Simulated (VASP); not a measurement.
# CdBr2 (R-3m) in VASP: a series of runs

The runs below take CdBr2 through single point, with PBEsol.

Program: VASP 6.6.1. These are calculated values, not measurements. Logs are shortened: lines on timing, memory, paths and dates and some standing lists are left out, and cuts for length are marked.

### 1 The cell of the first run

It takes space group R-3m (No. 166, trigonal). Conventional cell: a = 3.826 Å, b = 3.826 Å, c = 19.895 Å, α = 90.00°, β = 90.00°, γ = 120.00°. Cd (site symmetry -3m) has 6 Br at 2.76 Å within 3.6 Å. Br (site symmetry 3m) has 3 Cd at 2.76 Å within 3.6 Å.

### 2 Single point, PBEsol

INCAR reads:

```
SYSTEM = CdBr2
PREC = Accurate ; ENCUT = 520
EDIFF = 1E-7 ; ISMEAR = 0
SIGMA = 0.05 ; LREAL = .False.
LASPH = .True. ; NELM = 100
ALGO = Normal ; ISIF = 2
LWAVE = .False. ; LCHARG = .True.
GGA = PS ; LELF = .True.
LVHAR = .True. ; NBANDS = 20
```

KPOINTS reads:

```
regular mesh
0
Gamma
  6 6 6
  0 0 0
```

POSCAR reads:

```
CdBr2
1.0
    1.9132403073      1.1046098064      6.6315943681
   -1.9132403073      1.1046098064      6.6315943681
    0.0000000000     -2.2092196129      6.6315943681
Cd Br
1 2
Direct
    0.0000000000      0.0000000000      0.0000000000
    0.2500000000      0.2500000000      0.2500000000
    0.7500000000      0.7500000000      0.7500000000
```

Potentials or basis: VASP PAW PBE potentials, release 64 (Cd, Br).

Launch:

```bash
$ cat potpaw_PBE.64/Cd/POTCAR potpaw_PBE.64/Br/POTCAR > POTCAR
$ mpirun -np 1 vasp_std > vasp.out
```

OUTCAR:

```text
SYSTEM = CdBr2
   PREC = Accurate
   ENCUT = 520
   EDIFF = 1E-7
   ISMEAR = 0
   LREAL = .False.
   LASPH = .True.
   NELM = 100
   ISIF = 2
   GGA = PS

 ion  position               nearest neighbor table
   1  0.000  0.000  0.000-   3 2.76   2 2.76   3 2.76   3 2.76   2 2.76   2 2.76
   2  0.250  0.250  0.250-   1 2.76   1 2.76   1 2.76
   3  0.750  0.750  0.750-   1 2.76   1 2.76   1 2.76

  LATTYP: Found a trigonal (rhomboedric) cell.
 ALAT       =     6.9898995101
 COS(alpha) =     0.8501602034

  Lattice vectors:

 A1 = (   1.9132403073,   1.1046098064,   6.6315943681)
 A2 = (  -1.9132403073,   1.1046098064,   6.6315943681)
 A3 = (   0.0000000000,  -2.2092196129,   6.6315943681)

Analysis of symmetry for initial positions (statically):
=====================================================================
 Subroutine PRICEL returns:
 Original cell was already a primitive cell.

 Routine SETGRP: Setting up the symmetry group for a
 trigonal (rhombohedral) supercell.

 Subroutine GETGRP returns: Found 12 space group operations
 (whereof 12 operations were pure point group operations)
 out of a pool of 12 trial point group operations.

The static configuration has the point symmetry D_3d.

Analysis of symmetry for dynamics (positions and initial velocities):
=====================================================================
 Subroutine PRICEL returns:
 Original cell was already a primitive cell.

 Routine SETGRP: Setting up the symmetry group for a
 trigonal (rhombohedral) supercell.

 Subroutine GETGRP returns: Found 12 space group operations
 (whereof 12 operations were pure point group operations)
 out of a pool of 12 trial point group operations.

The dynamic configuration has the point symmetry D_3d.

 Subroutine INISYM returns: Found 12 space group operations
 (whereof 12 operations are pure point group operations),
 and found     1 'primitive' translations

----------------------------------------------------------------------------------------

                                     Primitive cell

  volume of cell :      84.0906

  direct lattice vectors                    reciprocal lattice vectors
     1.913240307  1.104609806  6.631594368     0.261336748  0.150882842  0.050264433
    -1.913240307  1.104609806  6.631594368    -0.261336748  0.150882842  0.050264433
     0.000000000 -2.209219613  6.631594368     0.000000000 -0.301765684  0.050264433

  length of vectors
     6.989899510  6.989899510  6.989899510     0.305923260  0.305923260  0.305923260

[... 82 lines left out ...]
   EDIFF  = 0.1E-06   stopping-criterion for ELM
   LREAL  =      F    real-space projection
   EDIFFG = 0.1E-05   stopping-criterion for IOM
   NSW    =      0    number of steps for IOM
   IBRION =     -1    ionic relax: 0-MD 1-quasi-New 2-CG
   NFREE  =      0    steps in history (QN), initial steepest desc. (CG)
   ISIF   =      2    stress and relaxation
   ISYM   =      2    0-nonsym 1-usesym 2-fastsym
   POTIM  = 0.5000    time-step for ionic-motion
   TEBEG  =    0.0;   TEEND  =   0.0 temperature during run
   PSTRESS=    0.0 pullay stress
   NELECT =      26.0000    total number of electrons
   NUPDOWN=      -1.0000    fix difference up-down
   EMIN   =  10.00;   EMAX   =-10.00  energy-range for DOS
   EFERMI =   0.00;   METHOD = LEGACY
   ISMEAR =     0;   SIGMA  =   0.05  broadening in eV -4-tet -1-fermi 0-gaus
   EFERMI_NEDOS =   21; number of points for ismear=-14 and -15
   IALGO  =     38    algorithm
   IMIX   =      4    mixing-type and parameters
     AMIX     =   0.40;   BMIX     =  1.00
     AMIX_MAG =   1.60;   BMIX_MAG =  1.00
  volume/ion in A,a.u.               =      28.03       189.16
  Fermi-wavevector in a.u.,A,eV,Ry     =   1.107006  2.091938 16.673434  1.225463
  Thomas-Fermi vector in A             =   2.243515
   LORBIT       =      0    0 simple, 1 ext, 2 COOP (PROOUT), +10 PAW based schemes
   GGA     = PS    functional components
   LHFCALC =     F    Hartree Fock is set to
   AEXX    =    0.0000 exact exchange contribution
   IVDW    =     0    specifies the selected vdW correction
   LEPSILON=     F    determine dielectric tensor
   LRPA    =     F    only Hartree local field effects (RPA)
 non-spin polarized calculation
 Gauss-broadening in eV      SIGMA  =   0.05
  energy-cutoff  :      520.00
  volume of cell :       84.09
 maximum number of plane-waves:      2278
 NGX is ok and might be reduce to    54
   NGX = 25   NGY = 25   NGZ = 25

 number of electron      26.0000002 magnetization

 Free energy of the ion-electron system (eV)
  ---------------------------------------------------
  ext. energy  EPLUGINS =         0.00000000
  ---------------------------------------------------
  free energy    TOTEN  =        -7.39501422 eV

  energy without entropy =       -7.39501422  energy(sigma->0) =       -7.39501422

 E-fermi :   0.3524     XC(G=0):  -9.0447

 val. band max:        0.1043548868   @ k =   0.5000   0.5000   0.5000
 cond. band min:       2.7929499292   @ k =   0.0000   0.0000   0.0000
 fundamental gap:      2.6885950424
 Fermi energy:         0.3523954040

 k-point     1 :       0.0000    0.0000    0.0000
  band No.  band energies     occupation
      1     -14.0343      2.00000
      2     -13.4913      2.00000
      3      -7.0494      2.00000
      4      -7.0494      2.00000
      5      -6.9601      2.00000
      6      -6.7408      2.00000
[... 541 lines left out ...]
     19      10.4294      0.00000
     20      11.2128      0.00000

 [... further k-points ...]

------------------------ aborting loop because EDIFF is reached ----------------------------------------

  FORCE on cell =-STRESS in cart. coord.  units (eV):
  Direction    XX          YY          ZZ          XY          YZ          ZX
  --------------------------------------------------------------------------------------
  -------------------------------------------------------------------------------------
  Total        1.0545772      1.0545772     -0.3895938      0.0000000      0.0000000      0.0000000
  in kB       20.0928409     20.0928409     -7.4229232      0.0000000      0.0000000      0.0000000
  external PRESSURE =      10.9209196 kB  Pullay stress =       0.0000000 kB

 VOLUME and BASIS-vectors are now :
 -----------------------------------------------------------------------------
  energy-cutoff  :      520.00
  volume of cell :       84.09
      direct lattice vectors                 reciprocal lattice vectors
     1.913240307  1.104609806  6.631594368     0.261336748  0.150882842  0.050264433
    -1.913240307  1.104609806  6.631594368    -0.261336748  0.150882842  0.050264433
     0.000000000 -2.209219613  6.631594368     0.000000000 -0.301765684  0.050264433

 POSITION                                       TOTAL-FORCE (eV/Angst)
 -----------------------------------------------------------------------------------
      0.00000      0.00000      0.00000        -0.000000      0.000000      0.000000
      0.00000     -0.00000      4.97370         0.000000     -0.000000      0.163083
      0.00000     -0.00000     14.92109         0.000000      0.000000     -0.163083
 -----------------------------------------------------------------------------------
    total drift:                                0.000000      0.000000     -0.000000

  FREE ENERGIE OF THE ION-ELECTRON SYSTEM (eV)
  ---------------------------------------------------
  free  energy   TOTEN  =        -7.3950142244 eV

  energy  without entropy=       -7.3950142244  energy(sigma->0) =       -7.39501422
```

stdout:

```text
POSCAR found type information on POSCAR CdBr
 POSCAR found :  2 types and       3 ions
 scaLAPACK will be used
 -----------------------------------------------------------------------------
|                                                                             |
|                                                                             |
|     You enforced a specific xc type in the INCAR file but a different       |
|     I HOPE YOU KNOW WHAT YOU ARE DOING!                                     |
|                                                                             |
 -----------------------------------------------------------------------------

 LDA part: xc-table for (Slater+PW92), standard interpolation
 POSCAR, INCAR and KPOINTS ok, starting setup
 FFT: planning ... GRIDC
 FFT: planning ... GRID_SOFT
 FFT: planning ... GRID
 WAVECAR not read
 entering main loop
```

Wall time 4 min (1 thread of Intel Xeon 8259CL, shared host); peak memory 0.39 GiB.

What came out:

* Free energy: -7.3950 eV
* Pressure: 1.1 GPa
* Largest force: 0.163 eV/Å
* Band gap on the k mesh: 2.69 eV (least direct gap 2.78 eV)

Forces in eV/Å, atoms in the order of the input:
```
Cd   0.000  0.000  0.000
Br   0.000  0.000  0.163
Br   0.000  0.000 -0.163
```

Caveat: the PAW data sets were made with another functional, which shifts forces and pressure a little.

### 3 Single point, PBEsol

INCAR reads:

```
PREC = Accurate
ENCUT = 520
EDIFF = 1E-6
ISMEAR = 0
SIGMA = 0.05
LREAL = False
LASPH = True
NELM = 80
ALGO = Normal
ISIF = 2
LWAVE = False
LCHARG = False
GGA = PS
NBANDS = 20
```

KPOINTS reads:

```
regular mesh
0
Gamma
  6 6 6
```

POSCAR reads:

```
CdBr2
1.0
    2.0020580812      1.1558887721      6.0562480232
   -2.0020580812      1.1558887721      6.0562480232
    0.0000000000     -2.3117775442      6.0562480232
Cd Br
1 2
Direct
    0.0000000000      0.0000000000      0.0000000000
    0.2500000000      0.2500000000      0.2500000000
    0.7500000000      0.7500000000      0.7500000000
```

Potentials or basis: VASP PAW PBE potentials, release 64 (Cd, Br).

Launch:

```bash
$ cat potpaw_PBE.64/Cd/POTCAR potpaw_PBE.64/Br/POTCAR > POTCAR
$ mpirun -np 1 vasp_std > vasp.out
```

Wall time 2.2 min (1 thread of Intel Xeon 8259CL, shared host); peak memory 0.33 GiB.

It converged, with:

- Free energy: -7.4309 eV
- Pressure: 0.8 GPa
- Largest force: 0.086 eV/Å
- Band gap on the k mesh: 2.60 eV (least direct gap 2.73 eV)

Forces on the atoms (eV/Å):
```
Cd   0.000  0.000  0.000
Br   0.000  0.000 -0.086
Br   0.000  0.000  0.086
```

Stress tensor (GPa, compression positive):
```
0.43 0.00 0.00
0.00 0.43 0.00
0.00 0.00 1.49
```

Levels at points of the mesh, in eV from the valence-band top:
```
           k point  band 9  band 10  band 11  band 12  band 13  band 14  band 15  band 16  band 17  band 18
(0.00, 0.00, 0.00)   -0.61    -0.61    -0.33    -0.33    -0.13     2.60     4.97     7.61     7.61    10.02
(0.50, 0.00, 0.00)   -2.92    -1.81    -1.57    -0.94    -0.52     4.01     6.26     8.25     8.71     8.96
(0.50, 0.50, 0.00)   -3.28    -1.82    -1.30    -0.15    -0.03     3.27     5.47     7.47     8.14     8.81
(0.50, 0.50, 0.50)   -1.58    -0.79    -0.79    -0.17    -0.17     4.01     5.10     7.92     7.92     9.74
```

Caveat: the PAW data sets were made with another functional, which shifts forces and pressure a little.

(Continued in part 2 of 2.)
